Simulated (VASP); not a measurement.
# Hf7GaO15 (a cell with a defect) in VASP: a series of runs

The runs below take Hf7GaO15 (a cell with a defect) through single point, with r2SCAN, PBE.

Everything below comes from runs of VASP 6.6.1. Logs are shortened: lines on timing, memory, paths and dates and some standing lists are left out, and cuts for length are marked.

**1. The cell of the first run**

The cell holds a defect, 23 atoms: a = 7.471 Å, b = 6.784 Å, c = 7.336 Å, α = 63.75°, β = 65.72°, γ = 61.72°.

**2. Single point, r2SCAN**

File POSCAR:

```
Hf7GaO15
1.0
   -0.8929106187      5.2124939765      5.2775973300
    4.2687115496      0.0000000000      5.2725637241
    5.1616221682      5.2124939765     -0.0050336059
Hf Ga O
7 1 15
Direct
    0.4400364394      0.2713013401      0.0147604904
    0.9334891463      0.7855579494      0.5177934482
    0.0107677338      0.7823605631      0.9454827366
    0.4976177679      0.2829028900      0.4459614968
    0.0772198209      0.2131464314      0.4846445123
    0.5442273969      0.7469491318      0.9786191579
    0.9777558868      0.2313737825      0.0558073995
    0.6311693949      0.5983792068      0.5118987404
    0.1091076071      0.8553977277      0.6157781663
    0.6363040990      0.3362300726      0.1095054323
    0.0936574391      0.4224400319      0.1382443829
    0.6143934113      0.9367381606      0.6430050983
    0.3462314715      0.6577219091      0.9256814855
    0.8647992100      0.1704455616      0.3888942080
    0.3880621420      0.1001401510      0.3593258888
    0.8853795176      0.5845274059      0.8622234019
    0.2955885098      0.0447192729      0.0371516635
    0.0237170915      0.1392879071      0.8021219636
    0.5450847181      0.6149165191      0.2933190137
    0.1764363306      0.4682475200      0.4783864282
    0.6937923417      0.9705642279      0.9698205638
    0.4744930011      0.3796120435      0.6924397941
    0.9542489049      0.8798113611      0.2036103560
```

File INCAR.step1:

```
SYSTEM = Hf7GaO15
ALGO = Normal
EDIFF = 1E-5
ENCUT = 580
GGA = PE
GGA_COMPAT = .FALSE.
ISMEAR = -1
LASPH = .TRUE.
LCHARG = .FALSE.
LREAL = .FALSE.
LWAVE = .TRUE.
NBANDS = 104
NELECT = 174.0
NELM = 120
PREC = Accurate
SIGMA = 0.01
```

File INCAR.step2:

```
SYSTEM = Hf7GaO15
ALGO = Normal
EDIFF = 1E-6
ENCUT = 580
GGA_COMPAT = .FALSE.
ISIF = 2
ISMEAR = -1
ISTART = 1
LASPH = .TRUE.
LCHARG = .FALSE.
LMIXTAU = .TRUE.
LREAL = .FALSE.
LWAVE = .FALSE.
METAGGA = R2SCAN
NBANDS = 104
NELECT = 174.0
NELM = 120
PREC = Accurate
SIGMA = 0.01
```

File KPOINTS:

```
Automatic mesh
0
Gamma
  1 1 1
  0.25 0.25 0.25
```

Potentials or basis: VASP PAW PBE potentials, release 64 (Hf_pv, Ga_d, O).

Launch:

```
> cat potpaw_PBE.64/Hf_pv/POTCAR potpaw_PBE.64/Ga_d/POTCAR potpaw_PBE.64/O/POTCAR > POTCAR
> cp INCAR.step1 INCAR
> mpirun -np 1 vasp_std > vasp.out
> cp INCAR.step2 INCAR
> mpirun -np 1 vasp_std > vasp.out
```

OUTCAR:

```text
SYSTEM = Hf7GaO15
   EDIFF = 1E-6
   ENCUT = 580
   ISIF = 2
   ISMEAR = -1
   ISTART = 1
   LASPH = .TRUE.
   LREAL = .FALSE.
   METAGGA = R2SCAN
   NELECT = 174.0
   NELM = 120
   PREC = Accurate

 ion  position               nearest neighbor table
   1  0.440  0.271  0.015-  21 2.07  22 2.08  10 2.13  17 2.18  13 2.22  15 2.22  11 2.22   6 3.37
                             5 3.39   4 3.40   3 3.44   7 3.47   6 3.54
   2  0.933  0.786  0.518-   9 2.03  23 2.06  12 2.07  20 2.10  14 2.22  16 2.25   8 3.09   3 3.41
                             4 3.42   7 3.42   5 3.43   6 3.44   5 3.60
   3  0.011  0.782  0.945-  21 2.06  23 2.09   9 2.11  11 2.14  13 2.20  18 2.21  16 2.33   7 3.36
                             5 3.39   2 3.41   1 3.44   6 3.51   7 3.57
   4  0.498  0.283  0.446-  20 2.08  22 2.10  12 2.11  19 2.16  15 2.17  10 2.18  14 2.37   8 3.02
                             5 3.28   1 3.40   2 3.42   6 3.51   7 3.53
   5  0.077  0.213  0.485-  15 2.00  18 2.06   9 2.11  14 2.15  20 2.16  11 2.28   8 3.10   4 3.28
                             3 3.39   1 3.39   2 3.43   7 3.46   2 3.60
   6  0.544  0.747  0.979-  13 2.06  17 2.07  19 2.08  12 2.18  16 2.20  21 2.24  10 2.35   1 3.37
                             2 3.44   7 3.47   4 3.51   3 3.51   1 3.54
   7  0.978  0.231  0.056-  18 2.07  17 2.07  16 2.11  14 2.14  23 2.20  10 2.21  11 2.23   3 3.36
                             2 3.42   5 3.46   1 3.47   6 3.47   4 3.53   3 3.57
   8  0.631  0.598  0.512-  19 1.90  22 1.99   4 3.02   2 3.09   5 3.10
   9  0.109  0.855  0.616-   2 2.03   5 2.11   3 2.11
  10  0.636  0.336  0.110-   1 2.13   4 2.18   7 2.21   6 2.35
  11  0.094  0.422  0.138-   3 2.14   1 2.22   7 2.23   5 2.28
  12  0.614  0.937  0.643-   2 2.07   4 2.11   6 2.18
  13  0.346  0.658  0.926-   6 2.06   3 2.20   1 2.22
  14  0.865  0.170  0.389-   7 2.14   5 2.15   2 2.22   4 2.37
  15  0.388  0.100  0.359-   5 2.00   4 2.17   1 2.22
  16  0.885  0.585  0.862-   7 2.11   6 2.20   2 2.25   3 2.33
  17  0.296  0.045  0.037-   6 2.07   7 2.07   1 2.18
  18  0.024  0.139  0.802-   5 2.06   7 2.07   3 2.21
  19  0.545  0.615  0.293-   8 1.90   6 2.08   4 2.16
  20  0.176  0.468  0.478-   4 2.08   2 2.10   5 2.16
  21  0.694  0.971  0.970-   3 2.06   1 2.07   6 2.24
  22  0.474  0.380  0.692-   8 1.99   1 2.08   4 2.10
  23  0.954  0.880  0.204-   2 2.06   3 2.09   7 2.20

  LATTYP: Found a base centered monoclinic cell.
 ALAT       =    10.3232492453
 B/A-ratio  =     1.0098552990
 C/A-ratio  =     0.6571515134
 COS(beta)  =    -0.6284796799

  Lattice vectors:

 A1 = (  -5.1616221683,   5.2124939765,   0.0050336059)
 A2 = (  -5.1616221682,  -5.2124939765,   0.0050336059)
 A3 = (   4.2687115496,   0.0000000000,   5.2725637241)

Analysis of symmetry for initial positions (statically):
=====================================================================
 Subroutine PRICEL returns:
 Original cell was already a primitive cell.

 Routine SETGRP: Setting up the symmetry group for a
 base centered monoclinic supercell.

 Subroutine GETGRP returns: Found  1 space group operations
 (whereof  1 operations were pure point group operations)
 out of a pool of  4 trial point group operations.

The static configuration has the point symmetry C_1 .

Analysis of symmetry for dynamics (positions and initial velocities):
=====================================================================
 Subroutine PRICEL returns:
 Original cell was already a primitive cell.

 Routine SETGRP: Setting up the symmetry group for a
 base centered monoclinic supercell.

 Subroutine GETGRP returns: Found  1 space group operations
 (whereof  1 operations were pure point group operations)
 out of a pool of  4 trial point group operations.

The dynamic configuration has the point symmetry C_1 .

 Subroutine INISYM returns: Found  1 space group operations
 (whereof  1 operations are pure point group operations),
 and found     1 'primitive' translations

----------------------------------------------------------------------------------------

                                     Primitive cell

  volume of cell :     283.9399

  direct lattice vectors                    reciprocal lattice vectors
    -0.892910619  5.212493977  5.277597330    -0.096792351  0.095923372  0.078363895
     4.268711550  0.000000000  5.272563724     0.096977163 -0.095923372  0.111147536
     5.161622168  5.212493977 -0.005033606     0.096792351  0.095923372 -0.078363895

  length of vectors
     7.471306205  6.783938865  7.335697799     0.157197178  0.175953511  0.157197178

  position of ions in fractional coordinates (direct lattice)
     0.440036439  0.271301340  0.014760490
     0.933489146  0.785557949  0.517793448
     0.010767734  0.782360563  0.945482737
     0.497617768  0.282902890  0.445961497
     0.077219821  0.213146431  0.484644512
     0.544227397  0.746949132  0.978619158
[... 15 lines left out ...]
     0.474493001  0.379612044  0.692439794
     0.954248905  0.879811361  0.203610356

  ion indices of the primitive-cell ions
   primitive index   ion index
                 1           1
                 2           2
                 3           3
                 4           4
                 5           5
                 6           6
[... 15 lines left out ...]
                22          22
                23          23

----------------------------------------------------------------------------------------

 KPOINTS: Automatic mesh

Automatic generation of k-mesh.
 Grid dimensions read from file:
 generate k-points for:    1    1    1

 Generating k-lattice:

  Cartesian coordinates                     Fractional coordinates (reciprocal lattice)
    -0.096792351  0.095923372  0.078363895     1.000000000  0.000000000  0.000000000
     0.096977163 -0.095923372  0.111147536    -0.000000000  1.000000000  0.000000000
     0.096792351  0.095923372 -0.078363895     0.000000000  0.000000000  1.000000000

  Length of vectors
     0.157197178  0.175953511  0.157197178

  Shift w.r.t. Gamma in fractional coordinates (k-lattice)
     0.250000000  0.250000000  0.250000000

 Subroutine IBZKPT returns following result:
 ===========================================

 Found      2 irreducible k-points:

 Following reciprocal coordinates:
            Coordinates               Weight
  0.250000  0.250000  0.250000      2.000000
  0.000000 -0.250000 -0.000000      2.000000
   k-points           NKPTS =      2   k-points in BZ     NKDIM =      2   number of bands    NBANDS=    104
   number of dos      NEDOS =    301   number of ions     NIONS =     23
   total plane-waves  NPLWV = 194400
   dimension x,y,z NGX =    60 NGY =   54 NGZ =   60
   dimension x,y,z NGXF=   120 NGYF=  108 NGZF=  120
   ions per type =               7   1  15
   NGX,Y,Z   is equivalent  to a cutoff of  13.35, 13.23, 13.60 a.u.
   NGXF,Y,Z  is equivalent  to a cutoff of  26.70, 26.47, 27.20 a.u.
 SYSTEM =  Hf7GaO15
   PREC   = accura    normal or accurate (medium, high low for compatibility)
   ISTART =      1    job   : 0-new  1-cont  2-samecut
   ICHARG =      0    charge: 1-file 2-atom 10-const
   ISPIN  =      1    spin polarized calculation?
   LNONCOLLINEAR =      F non collinear calculations
   LSORBIT =      F    spin-orbit coupling
   LASPH  =      T    aspherical Exc in radial PAW
   ENCUT  =  580.0 eV  42.63 Ry    6.53 a.u.  14.67 13.32 14.40*2*pi/ulx,y,z
   NELM   =    120;   NELMIN=  2; NELMDL=  0     # of ELM steps
   EDIFF  = 0.1E-05   stopping-criterion for ELM
   LREAL  =      F    real-space projection
   EDIFFG = 0.1E-04   stopping-criterion for IOM
   NSW    =      0    number of steps for IOM
   IBRION =     -1    ionic relax: 0-MD 1-quasi-New 2-CG
   NFREE  =      0    steps in history (QN), initial steepest desc. (CG)
   ISIF   =      2    stress and relaxation
   ISYM   =      2    0-nonsym 1-usesym 2-fastsym
   POTIM  = 0.5000    time-step for ionic-motion
   TEBEG  =    0.0;   TEEND  =   0.0 temperature during run
   PSTRESS=    0.0 pullay stress
   NELECT =     174.0000    total number of electrons
   NUPDOWN=      -1.0000    fix difference up-down
   EMIN   =  10.00;   EMAX   =-10.00  energy-range for DOS
   EFERMI =   0.00;   METHOD = LEGACY
   ISMEAR =    -1;   SIGMA  =   0.01  broadening in eV -4-tet -1-fermi 0-gaus
   EFERMI_NEDOS =   21; number of points for ismear=-14 and -15
   IALGO  =     38    algorithm
   IMIX   =      4    mixing-type and parameters
     AMIX     =   0.40;   BMIX     =  1.00
     AMIX_MAG =   1.60;   BMIX_MAG =  1.00
  volume/ion in A,a.u.               =      12.35        83.31
  Fermi-wavevector in a.u.,A,eV,Ry     =   1.390537  2.627733 26.308121  1.933592
  Thomas-Fermi vector in A             =   2.514462
   LORBIT       =      0    0 simple, 1 ext, 2 COOP (PROOUT), +10 PAW based schemes
   METAGGA = R2SCAN    functional components
   LHFCALC =     F    Hartree Fock is set to
   AEXX    =    0.0000 exact exchange contribution
   IVDW    =     0    specifies the selected vdW correction
   LEPSILON=     F    determine dielectric tensor
   LRPA    =     F    only Hartree local field effects (RPA)
 non-spin polarized calculation
  energy-cutoff  :      580.00
  volume of cell :      283.94
 maximum number of plane-waves:      9010
 NGX is ok and might be reduce to    60
   NGX = 29   NGY = 27   NGZ = 29

 number of electron     173.9999999 magnetization

 Free energy of the ion-electron system (eV)
  ---------------------------------------------------
  ext. energy  EPLUGINS =         0.00000000
  ---------------------------------------------------
  free energy    TOTEN  =      -494.63835262 eV

  energy without entropy =     -494.63835262  energy(sigma->0) =     -494.63835262

 E-fermi :   3.3287     XC(G=0): -11.8086

 val. band max:        2.9758381632   @ k =   0.2500   0.2500   0.2500
 cond. band min:       6.6459330451   @ k =   0.2500   0.2500   0.2500
 fundamental gap:      3.6700948819
 Fermi energy:         3.3286918597

 k-point     1 :       0.2500    0.2500    0.2500
  band No.  band energies     occupation
      1     -28.4525      2.00000
      2     -28.3942      2.00000
      3     -28.3608      2.00000
      4     -28.3412      2.00000
      5     -28.3301      2.00000
      6     -28.2911      2.00000
[... 91 lines left out ...]
     98       8.4978      0.00000
     99       8.5619      0.00000

 k-point     2 :       0.0000   -0.2500   -0.0000
  band No.  band energies     occupation
      1     -28.4624      2.00000
      2     -28.4033      2.00000
      3     -28.3528      2.00000
      4     -28.3442      2.00000
      5     -28.3303      2.00000
      6     -28.2735      2.00000
[... 91 lines left out ...]
     98       8.5455      0.00000
     99       8.6675      0.00000
 [bands above 99 left out]

------------------------ aborting loop because EDIFF is reached ----------------------------------------

  FORCE on cell =-STRESS in cart. coord.  units (eV):
  Direction    XX          YY          ZZ          XY          YZ          ZX
  --------------------------------------------------------------------------------------
  -------------------------------------------------------------------------------------
  Total       -5.1408846     -8.2565312     -5.0743675      0.0985188      1.0123523      1.2239766
  in kB      -29.0082862    -46.5888346    -28.6329526      0.5559086      5.7123645      6.9064892
  external PRESSURE =     -34.7433578 kB  Pullay stress =       0.0000000 kB

 VOLUME and BASIS-vectors are now :
 -----------------------------------------------------------------------------
  energy-cutoff  :      580.00
  volume of cell :      283.94
      direct lattice vectors                 reciprocal lattice vectors
    -0.892910619  5.212493977  5.277597330    -0.096792351  0.095923372  0.078363895
     4.268711550  0.000000000  5.272563724     0.096977163 -0.095923372  0.111147536
     5.161622168  5.212493977 -0.005033606     0.096792351  0.095923372 -0.078363895

 POSITION                                       TOTAL-FORCE (eV/Angst)
 -----------------------------------------------------------------------------------
      0.84138      2.37063      3.75271        -0.119313      0.089349      0.120634
      5.19245      7.56480      9.06588        -0.094643      0.094220      0.167229
      8.21028      4.98445      4.17711         0.134082      0.001848      0.209219
      3.06519      4.91840      4.11560        -0.157733      0.013567      0.156346
      3.34246      2.92871      1.52892        -0.133849      0.371701     -0.056958
      7.75383      7.93783      6.80562         0.049587      0.148185      0.073416
[... 15 lines left out ...]
      4.77089      6.08263      4.50223        -0.080064      0.001952     -0.031391
      3.95456      6.03533      9.67398         0.026451      0.086614      0.079696
 -----------------------------------------------------------------------------------
    total drift:                                0.002609     -0.002945      0.006478

  FREE ENERGIE OF THE ION-ELECTRON SYSTEM (eV)
  ---------------------------------------------------
  free  energy   TOTEN  =      -494.6383526190 eV

  energy  without entropy=     -494.6383526190  energy(sigma->0) =     -494.63835262
```

It took 10 min on 1 thread of Intel Xeon 8481C, shared host; peak memory 0.51 GiB.

What came out:

```
Free energy   : -494.6384 eV
Largest force : 0.509 eV/Å
```

Forces on the atoms (eV/Å):
```
Hf  -0.119  0.089  0.121
Hf  -0.095  0.094  0.167
Hf   0.134  0.002  0.209
Hf  -0.158  0.014  0.156
Hf  -0.134  0.372 -0.057
Hf   0.050  0.148  0.073
Hf  -0.086 -0.051 -0.161
Ga  -0.058 -0.207 -0.262
O    0.284 -0.219 -0.203
O    0.004 -0.066 -0.057
O   -0.181 -0.060  0.079
O   -0.015  0.041  0.072
O    0.092  0.205 -0.076
O   -0.116  0.021  0.033
O    0.352 -0.308  0.201
O    0.151 -0.021  0.051
O    0.030 -0.007  0.128
O   -0.147  0.019 -0.061
O    0.004 -0.042 -0.180
O    0.055 -0.033 -0.124
O    0.008 -0.080 -0.155
O   -0.080  0.002 -0.031
O    0.026  0.087  0.080
```

Caveat: the k points lie up to 0.55 Å⁻¹ apart; the cell carries a net charge on a neutralising background, which shifts energy and pressure; the cell is charged against a uniform background, so pressure and absolute levels hang on convention; the PAW data sets were made with another functional, which shifts forces and pressure a little; spin-orbit coupling is left out, which moves the levels of the heavy elements.

**3. Single point, r2SCAN**

File POSCAR:

```
Hf7GaO15
1.0
   -0.8929106187      5.2124939765      5.2775973300
    4.2687115496      0.0000000000      5.2725637241
    5.1616221682      5.2124939765     -0.0050336059
Hf Ga O
7 1 15
Direct
    0.4484933425      0.2659728359      0.0061318372
    0.9500252993      0.7807425111      0.5151362056
    0.0076032680      0.7785134303      0.9549127333
    0.5157340600      0.2720205329      0.4479699187
    0.0832127952      0.2135211751      0.4815660994
    0.5523231970      0.7385342056      0.9842375818
    0.9864341006      0.2243400700      0.0532515246
    0.4420488716      0.7165506403      0.5540997656
    0.1350794735      0.8416241967      0.6093455313
    0.6250161118      0.3449480550      0.1148691690
    0.1111704349      0.4165111289      0.1416184087
    0.6334608243      0.8964025082      0.6288230336
    0.3633615728      0.6678666647      0.8788011907
    0.8727407647      0.1622566784      0.3922808715
    0.3965851169      0.0654955918      0.3818406518
    0.8956977039      0.5792192731      0.8665620578
    0.3001584945      0.0407601103      0.0312083600
    0.0114068758      0.1416657175      0.8012888820
    0.5439445445      0.6184933560      0.3073510386
    0.1814376515      0.4599784430      0.4758351644
    0.6952632830      0.9641598727      0.9622693692
    0.4852291520      0.3754707589      0.6889245993
    0.9561834438      0.8723438555      0.2058531668
```

File INCAR.step1:

```
PREC = Accurate ; ENCUT = 580
ISMEAR = -1 ; SIGMA = 0.01
LREAL = False ; LASPH = True
NELM = 120 ; NBANDS = 104
NELECT = 172.0 ; GGA = PE
ALGO = Normal ; EDIFF = 1E-5
LWAVE = True ; LCHARG = False
GGA_COMPAT = False
```

File INCAR.step2:

```
PREC = Accurate ; ENCUT = 580
EDIFF = 1E-6 ; ISMEAR = -1
SIGMA = 0.01 ; LREAL = False
LASPH = True ; NELM = 120
ALGO = Normal ; ISIF = 2
LWAVE = False ; LCHARG = True
METAGGA = R2SCAN ; LMIXTAU = True
LELF = True ; LVHAR = True
NBANDS = 104 ; NELECT = 172.0
ISTART = 1 ; GGA_COMPAT = False
```

KPOINTS is that of step 2.

Potentials or basis: VASP PAW PBE potentials, release 64 (Hf_pv, Ga_d, O).

Launch:

```
> cat potpaw_PBE.64/Hf_pv/POTCAR potpaw_PBE.64/Ga_d/POTCAR potpaw_PBE.64/O/POTCAR > POTCAR
> cp INCAR.step1 INCAR
> mpirun -np 1 vasp_std > vasp.out
> cp INCAR.step2 INCAR
> mpirun -np 1 vasp_std > vasp.out
```

Wall time 9.9 min (1 thread of Intel Xeon (Emerald Rapids), shared host); peak memory 0.52 GiB.

Results (log left out):

- Free energy: -504.1521 eV
- Largest force: 0.348 eV/Å

Forces in eV/Å, atoms in the order of the input:
```
Hf  -0.199 -0.059  0.116
Hf  -0.010  0.026  0.186
Hf   0.218  0.025  0.148
Hf   0.007  0.049  0.282
Hf  -0.167  0.305  0.012
Hf   0.066  0.151  0.081
Hf  -0.112 -0.110 -0.103
Ga   0.040 -0.140 -0.105
O    0.108 -0.141 -0.080
O    0.097 -0.018 -0.128
O   -0.119  0.014  0.007
O   -0.066  0.076  0.182
O   -0.006  0.056 -0.010
O   -0.124  0.041 -0.005
O    0.273 -0.154 -0.045
O    0.121  0.024  0.038
O    0.042  0.021  0.097
O   -0.144  0.063 -0.034
O    0.072 -0.145 -0.189
O   -0.031 -0.090 -0.177
O   -0.047 -0.075 -0.185
O    0.003 -0.004 -0.141
O   -0.021  0.083  0.051
```

Levels at points of the mesh, in eV from the Fermi level:
```
           k point  band 82  band 83  band 84  band 85  band 86  band 87  band 88  band 89  band 90  band 91
(0.25, 0.25, 0.25)    -1.00    -0.88    -0.75    -0.66    -0.32     3.51     4.33     4.70     4.91     5.04
```

Caveat: the k points lie up to 0.55 Å⁻¹ apart; the cell carries a net charge on a neutralising background, which shifts energy and pressure; the cell is charged against a uniform background, so pressure and absolute levels hang on convention; the PAW data sets were made with another functional, which shifts forces and pressure a little; spin-orbit coupling is left out, which moves the levels of the heavy elements.

(Continued in part 2 of 2.)
